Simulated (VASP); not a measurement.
A run of VASP 6.6.1:

The input INCAR:

```
PREC     = Accurate       # precision mode
ENCUT    = 600            # plane-wave cutoff, eV
EDIFF    = 1E-7           # SCF threshold, eV
ISMEAR   = 1              # smearing method
SIGMA    = 0.1            # smearing width, eV
LREAL    = F              # projectors in reciprocal space
LASPH    = T              # aspherical terms in the spheres
NELM     = 80             # most SCF steps
ALGO     = Normal         # electronic algorithm
ISIF     = 3              # what is computed and relaxed
LWAVE    = F              # write WAVECAR
LCHARG   = F              # write CHGCAR
METAGGA  = R2SCAN         # meta-GGA
LMIXTAU  = T            
IVDW     = 13             # dispersion correction
VDW_S6   = 1.0          
VDW_S8   = 0.6018749    
VDW_A1   = 0.51559235   
VDW_A2   = 5.77342911   
IBRION   = 2              # ionic algorithm
NSW      = 60             # ionic steps
EDIFFG   = -0.01          # ionic threshold
```

Contents of KPOINTS:

```
Automatic mesh
0
Gamma
  8 8 8
```

Contents of POSCAR:

```
ScPd
1.0
    3.2830000000      0.0000000000      0.0000000000
    0.0000000000      3.2830000000      0.0000000000
    0.0000000000      0.0000000000      3.2830000000
Pd Sc
1 1
Direct
    0.0000000000      0.0000000000      0.0000000000
    0.5000000000      0.5000000000      0.5000000000
```

Potentials or basis: VASP PAW PBE potentials, release 64 (Pd, Sc_sv).

Launch:

```sh
$ cat potpaw_PBE.64/Pd/POTCAR potpaw_PBE.64/Sc_sv/POTCAR > POTCAR
$ mpirun -np 1 vasp_std > vasp.out
```

Hardware: 1 thread of Intel(R) Xeon(R) Platinum 8259CL CPU @ 2.50GHz (Skylake/Cascade Lake), with other jobs on the host.

**Question.** Estimate the wall time of this run.

**Answer.** Run time: 3.8 min on 1 thread of Intel(R) Xeon(R) Platinum 8259CL CPU @ 2.50GHz (Skylake/Cascade Lake) (shared host), peak memory 0.18 GiB. Counts: scf iterations 38, k points 35, ion steps 3.
